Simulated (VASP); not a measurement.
# Li2Ga (Cmcm) in VASP: further runs

Li2Ga is run at these levels: r2SCAN; tasks: single point.

Everything below comes from runs of VASP 6.6.1. Logs are shortened: lines on timing, memory, paths and dates and some standing lists are left out, and cuts for length are marked.

**1. The cell of the first run**

Symmetry: Cmcm, No. 63, orthorhombic system. Conventional cell: a = 4.501 Å, b = 9.432 Å, c = 4.314 Å, α = 90.00°, β = 90.00°, γ = 90.00°. Li (site symmetry m2m) has 7 Li at 2.67 to 3.28 Å and 7 Ga at 2.73 to 3.18 Å within 3.5 Å. Within 3.5 Å of Li (site symmetry m2m) lie 5 Ga at 2.65 to 2.97 Å and 9 Li at 2.67 to 3.28 Å. Within 3.4 Å of Ga (site symmetry m2m) lie 2 Ga at 2.59 Å and 12 Li at 2.65 to 3.18 Å.

**2. Single point, r2SCAN**

POSCAR reads:

```
Li2Ga
1.0
    2.2503528723     -4.7157844449      0.0000000000
    2.2503528723      4.7157844449      0.0000000000
    0.0000000000      0.0000000000      4.3137731774
Li Ga
4 2
Direct
    0.5872893408      0.4127106592      0.7500000000
    0.4127106592      0.5872893408      0.2500000000
    0.2394137585      0.7605862415      0.7500000000
    0.7605862415      0.2394137585      0.2500000000
    0.9242134719      0.0757865281      0.7500000000
    0.0757865281      0.9242134719      0.2500000000
```

INCAR.step1 reads:

```
SYSTEM = Li2Ga
PREC = Accurate
ENCUT = 520
ISMEAR = 0
SIGMA = 0.1
LREAL = .FALSE.
LASPH = .TRUE.
NELM = 60
NBANDS = 28
GGA = PE
ALGO = Normal
EDIFF = 1E-4
LWAVE = .TRUE.
LCHARG = .FALSE.
```

INCAR.step2 reads:

```
SYSTEM = Li2Ga
PREC = Accurate
ENCUT = 520
EDIFF = 1E-6
ISMEAR = 0
SIGMA = 0.1
LREAL = .FALSE.
LASPH = .TRUE.
NELM = 60
ALGO = Normal
ISIF = 2
LWAVE = .FALSE.
LCHARG = .TRUE.
METAGGA = R2SCAN
LMIXTAU = .TRUE.
LELF = .TRUE.
LVHAR = .TRUE.
NBANDS = 28
ISTART = 1
```

KPOINTS reads:

```
Automatic mesh
0
G
  10 10 8
  0 0 0
```

Potentials or basis: VASP PAW PBE potentials, release 64 (Li_sv, Ga_d).

Run with:

```sh
$ cat potpaw_PBE.64/Li_sv/POTCAR potpaw_PBE.64/Ga_d/POTCAR > POTCAR
$ cp INCAR.step1 INCAR
$ mpirun -np 1 vasp_std > vasp.out
$ cp INCAR.step2 INCAR
$ mpirun -np 1 vasp_std > vasp.out
```

OUTCAR:

```text
SYSTEM = Li2Ga
   PREC = Accurate
   ENCUT = 520
   EDIFF = 1E-6
   ISMEAR = 0
   LREAL = .FALSE.
   LASPH = .TRUE.
   NELM = 60
   ISIF = 2
   METAGGA = R2SCAN
   ISTART = 1

 ion  position               nearest neighbor table
   1  0.587  0.413  0.750-   5 2.73   5 2.73
   2  0.413  0.587  0.250-   6 2.73   6 2.73
   3  0.239  0.761  0.750-   6 2.65   6 2.65
   4  0.761  0.239  0.250-   5 2.65   5 2.65
   5  0.924  0.076  0.750-   6 2.59   6 2.59   4 2.65   4 2.65   1 2.73   1 2.73
   6  0.076  0.924  0.250-   5 2.59   5 2.59   3 2.65   3 2.65   2 2.73   2 2.73

  LATTYP: Found a base centered orthorhombic cell.
 ALAT       =     4.5007057446
 B/A-ratio  =     2.0955755442
 C/A-ratio  =     0.9584659434

  Lattice vectors:

 A1 = (   2.2503528723,  -4.7157844449,   0.0000000000)
 A2 = (   2.2503528723,   4.7157844449,   0.0000000000)
 A3 = (   0.0000000000,   0.0000000000,   4.3137731774)

Analysis of symmetry for initial positions (statically):
=====================================================================
 Subroutine PRICEL returns:
 Original cell was already a primitive cell.

 Routine SETGRP: Setting up the symmetry group for a
 base centered orthorhombic supercell.

 Subroutine GETGRP returns: Found  8 space group operations
 (whereof  4 operations were pure point group operations)
 out of a pool of  8 trial point group operations.

The static configuration has the point symmetry C_2h.
 The point group associated with its full space group is D_2h.

Analysis of symmetry for dynamics (positions and initial velocities):
=====================================================================
 Subroutine PRICEL returns:
 Original cell was already a primitive cell.

 Routine SETGRP: Setting up the symmetry group for a
 base centered orthorhombic supercell.

 Subroutine GETGRP returns: Found  8 space group operations
 (whereof  4 operations were pure point group operations)
 out of a pool of  8 trial point group operations.

The dynamic configuration has the point symmetry C_2h.
 The point group associated with its full space group is D_2h.

 Subroutine INISYM returns: Found  8 space group operations
 (whereof  4 operations are pure point group operations),
 and found     1 'primitive' translations

----------------------------------------------------------------------------------------

                                     Primitive cell

  volume of cell :      91.5571

  direct lattice vectors                    reciprocal lattice vectors
     2.250352872 -4.715784445  0.000000000     0.222187376 -0.106026899  0.000000000
     2.250352872  4.715784445  0.000000000     0.222187376  0.106026899  0.000000000
     0.000000000  0.000000000  4.313773177     0.000000000  0.000000000  0.231815619

  length of vectors
     5.225199612  5.225199612  4.313773177     0.246188816  0.246188816  0.231815619

  position of ions in fractional coordinates (direct lattice)
     0.587289341  0.412710659  0.750000000
     0.412710659  0.587289341  0.250000000
     0.239413758  0.760586242  0.750000000
     0.760586242  0.239413758  0.250000000
     0.924213472  0.075786528  0.750000000
     0.075786528  0.924213472  0.250000000

  ion indices of the primitive-cell ions
   primitive index   ion index
                 1           1
                 2           2
                 3           3
                 4           4
                 5           5
                 6           6

----------------------------------------------------------------------------------------

 KPOINTS: Automatic mesh

Automatic generation of k-mesh.
 Grid dimensions read from file:
 generate k-points for:   10   10    8

 Generating k-lattice:

  Cartesian coordinates                     Fractional coordinates (reciprocal lattice)
     0.022218738 -0.010602690  0.000000000     0.100000000 -0.000000000  0.000000000
     0.022218738  0.010602690  0.000000000    -0.000000000  0.100000000  0.000000000
     0.000000000  0.000000000  0.028976952     0.000000000  0.000000000  0.125000000

  Length of vectors
     0.024618882  0.024618882  0.028976952

  Shift w.r.t. Gamma in fractional coordinates (k-lattice)
     0.000000000  0.000000000  0.000000000

 Subroutine IBZKPT returns following result:
 ===========================================

 Found    155 irreducible k-points:

 Following reciprocal coordinates:
            Coordinates               Weight
  0.000000  0.000000  0.000000      1.000000
  0.100000  0.000000  0.000000      4.000000
  0.200000  0.000000  0.000000      4.000000
  0.300000  0.000000  0.000000      4.000000
  0.400000  0.000000  0.000000      4.000000
  0.500000  0.000000  0.000000      2.000000
[... 16 lines left out ...]
  0.300000  0.300000  0.000000      2.000000
  0.400000  0.300000  0.000000      4.000000
 [... further k-points ...]
   k-points           NKPTS =    155   k-points in BZ     NKDIM =    155   number of bands    NBANDS=     28
   number of dos      NEDOS =    301   number of ions     NIONS =      6
   total plane-waves  NPLWV =  51200
   dimension x,y,z NGX =    40 NGY =   40 NGZ =   32
   dimension x,y,z NGXF=    80 NGYF=   80 NGZF=   64
   ions per type =               4   2
   NGX,Y,Z   is equivalent  to a cutoff of  12.73, 12.73, 12.33 a.u.
   NGXF,Y,Z  is equivalent  to a cutoff of  25.45, 25.45, 24.66 a.u.
 SYSTEM =  Li2Ga
   PREC   = accura    normal or accurate (medium, high low for compatibility)
   ISTART =      1    job   : 0-new  1-cont  2-samecut
   ICHARG =      0    charge: 1-file 2-atom 10-const
   ISPIN  =      1    spin polarized calculation?
   LNONCOLLINEAR =      F non collinear calculations
   LSORBIT =      F    spin-orbit coupling
   LASPH  =      T    aspherical Exc in radial PAW
   ENCUT  =  520.0 eV  38.22 Ry    6.18 a.u.   9.72  9.72  8.02*2*pi/ulx,y,z
   NELM   =     60;   NELMIN=  2; NELMDL=  0     # of ELM steps
   EDIFF  = 0.1E-05   stopping-criterion for ELM
   LREAL  =      F    real-space projection
   EDIFFG = 0.1E-04   stopping-criterion for IOM
   NSW    =      0    number of steps for IOM
   IBRION =     -1    ionic relax: 0-MD 1-quasi-New 2-CG
   NFREE  =      0    steps in history (QN), initial steepest desc. (CG)
   ISIF   =      2    stress and relaxation
   ISYM   =      2    0-nonsym 1-usesym 2-fastsym
   POTIM  = 0.5000    time-step for ionic-motion
   TEBEG  =    0.0;   TEEND  =   0.0 temperature during run
   PSTRESS=    0.0 pullay stress
   NELECT =      38.0000    total number of electrons
   NUPDOWN=      -1.0000    fix difference up-down
   EMIN   =  10.00;   EMAX   =-10.00  energy-range for DOS
   EFERMI =   0.00;   METHOD = LEGACY
   ISMEAR =     0;   SIGMA  =   0.10  broadening in eV -4-tet -1-fermi 0-gaus
   EFERMI_NEDOS =   21; number of points for ismear=-14 and -15
   IALGO  =     38    algorithm
   IMIX   =      4    mixing-type and parameters
     AMIX     =   0.40;   BMIX     =  1.00
     AMIX_MAG =   1.60;   BMIX_MAG =  1.00
  volume/ion in A,a.u.               =      15.26       102.98
  Fermi-wavevector in a.u.,A,eV,Ry     =   1.221159  2.307655 20.289393  1.491228
  Thomas-Fermi vector in A             =   2.356351
   LORBIT       =      0    0 simple, 1 ext, 2 COOP (PROOUT), +10 PAW based schemes
   METAGGA = R2SCAN    functional components
   LHFCALC =     F    Hartree Fock is set to
   AEXX    =    0.0000 exact exchange contribution
   IVDW    =     0    specifies the selected vdW correction
   LEPSILON=     F    determine dielectric tensor
   LRPA    =     F    only Hartree local field effects (RPA)
 non-spin polarized calculation
 Gauss-broadening in eV      SIGMA  =   0.10
  energy-cutoff  :      520.00
  volume of cell :       91.56
 maximum number of plane-waves:      2490
   NGX = 19   NGY = 19   NGZ = 17

 number of electron      38.0000026 magnetization

 Free energy of the ion-electron system (eV)
  ---------------------------------------------------
  ext. energy  EPLUGINS =         0.00000000
  ---------------------------------------------------
  free energy    TOTEN  =       -34.44065393 eV

  energy without entropy =      -34.43251013  energy(sigma->0) =      -34.43658203

 E-fermi :   3.0964     XC(G=0):  -9.9820

 val. band max:        3.0935991638   @ k =   0.3000   0.3000   0.0000
 cond. band min:       3.1002142885   @ k =   0.4000   0.2000   0.2500
 fundamental gap:      0.0066151247
 Fermi energy:         3.0963806041

 k-point     1 :       0.0000    0.0000    0.0000
  band No.  band energies     occupation
      1     -44.7636      2.00000
      2     -44.7398      2.00000
      3     -44.3875      2.00000
      4     -44.3781      2.00000
      5     -11.8661      2.00000
      6     -11.8126      2.00000
[... 20 lines left out ...]
     27      11.0814      0.00000
     28      11.3079      0.00000

 k-point     2 :       0.1000    0.0000    0.0000
  band No.  band energies     occupation
      1     -44.7634      2.00000
      2     -44.7398      2.00000
      3     -44.3873      2.00000
      4     -44.3784      2.00000
      5     -11.8659      2.00000
      6     -11.8119      2.00000
[... 20 lines left out ...]
     27      10.7129      0.00000
     28      10.9848      0.00000

 k-point     3 :       0.2000    0.0000    0.0000
  band No.  band energies     occupation
      1     -44.7631      2.00000
      2     -44.7399      2.00000
      3     -44.3867      2.00000
      4     -44.3792      2.00000
      5     -11.8652      2.00000
      6     -11.8101      2.00000
[... 20 lines left out ...]
     27      10.0365      0.00000
     28      11.0037      0.00000

 k-point     4 :       0.3000    0.0000    0.0000
  band No.  band energies     occupation
      1     -44.7626      2.00000
      2     -44.7400      2.00000
      3     -44.3858      2.00000
      4     -44.3803      2.00000
      5     -11.8644      2.00000
      6     -11.8078      2.00000
[... 578 lines left out ...]
     27      10.3900      0.00000
     28      11.8929      0.00000

 k-point    23 :       0.3000    0.3000    0.0000
  band No.  band energies     occupation
      1     -44.7619      2.00000
      2     -44.7404      2.00000
      3     -44.3847      2.00000
      4     -44.3817      2.00000
      5     -11.8630      2.00000
      6     -11.8057      2.00000
[... 20 lines left out ...]
     27      11.4040      0.00000
     28      12.3155      0.00000

 k-point    24 :       0.4000    0.3000    0.0000
  band No.  band energies     occupation
      1     -44.7618      2.00000
      2     -44.7407      2.00000
      3     -44.3859      2.00000
      4     -44.3803      2.00000
      5     -11.8625      2.00000
      6     -11.8073      2.00000
[... 20 lines left out ...]
     27      10.7827      0.00000
     28      12.7437      0.00000

 [... further k-points ...]

------------------------ aborting loop because EDIFF is reached ----------------------------------------

  FORCE on cell =-STRESS in cart. coord.  units (eV):
  Direction    XX          YY          ZZ          XY          YZ          ZX
  --------------------------------------------------------------------------------------
  -------------------------------------------------------------------------------------
  Total       -0.1975082     -0.2651837     -0.2152602      0.0000000      0.0000000      0.0000000
  in kB       -3.4562392     -4.6405083     -3.7668852      0.0000000      0.0000000      0.0000000
  external PRESSURE =      -3.9545442 kB  Pullay stress =       0.0000000 kB

 VOLUME and BASIS-vectors are now :
 -----------------------------------------------------------------------------
  energy-cutoff  :      520.00
  volume of cell :       91.56
      direct lattice vectors                 reciprocal lattice vectors
     2.250352872 -4.715784445  0.000000000     0.222187376 -0.106026899  0.000000000
     2.250352872  4.715784445  0.000000000     0.222187376  0.106026899  0.000000000
     0.000000000  0.000000000  4.313773177     0.000000000  0.000000000  0.231815619

 POSITION                                       TOTAL-FORCE (eV/Angst)
 -----------------------------------------------------------------------------------
      2.25035     -0.82328      3.23533         0.000000      0.016724      0.000000
      2.25035      0.82328      1.07844         0.000000     -0.016724      0.000000
      2.25035      2.45774      3.23533         0.000000      0.013429      0.000000
      2.25035     -2.45774      1.07844         0.000000     -0.013429      0.000000
      2.25035     -4.00100      3.23533         0.000000      0.026542     -0.000000
      2.25035      4.00100      1.07844         0.000000     -0.026542     -0.000000
 -----------------------------------------------------------------------------------
    total drift:                               -0.000000     -0.000000      0.000000

  FREE ENERGIE OF THE ION-ELECTRON SYSTEM (eV)
  ---------------------------------------------------
  free  energy   TOTEN  =       -34.4406539274 eV

  energy  without entropy=      -34.4325101339  energy(sigma->0) =      -34.43658203
```

Wall time 66 min (1 thread of Intel Xeon 8259CL, shared host); peak memory 0.43 GiB.

Results:

```
Free energy            : -34.4407 eV
Largest force          : 0.027 eV/Å
Band gap on the k mesh : zero (bands 19 and 20 overlap by 3.55 eV)
```

Forces on the atoms (eV/Å):
```
Li   0.000  0.017  0.000
Li   0.000 -0.017  0.000
Li   0.000  0.013  0.000
Li   0.000 -0.013  0.000
Ga   0.000  0.027  0.000
Ga   0.000 -0.027  0.000
```

Levels at points of the mesh, in eV from the Fermi level:
```
           k point  band 17  band 18  band 19  band 20  band 21  band 22
(0.00, 0.00, 0.00)    -1.41    -0.97    -0.43     1.18     2.14     3.00
(0.50, 0.00, 0.00)    -2.68    -1.29    -0.14     1.93     2.44     2.72
(0.50, 0.50, 0.00)    -1.61    -0.38     1.68     1.79     2.04     2.91
(0.00, 0.00, 0.50)    -0.55    -0.55     1.61     1.61     1.68     1.68
(0.50, 0.00, 0.50)    -2.17    -2.17    -1.36    -1.36     2.51     2.51
(0.50, 0.50, 0.50)    -2.79    -2.79     0.60     0.60     3.47     3.47
```

Caveat: the cutoff is under 1.25 times the usual one of these potentials, so pressure, stress and relaxed cells hold a basis-set (Pulay) error; the PAW data sets were made with another functional, which shifts forces and pressure a little.

(Part 1 of 2 ends here.)

The gap in the log of VASP goes by the Fermi energy; the results here count the filled bands.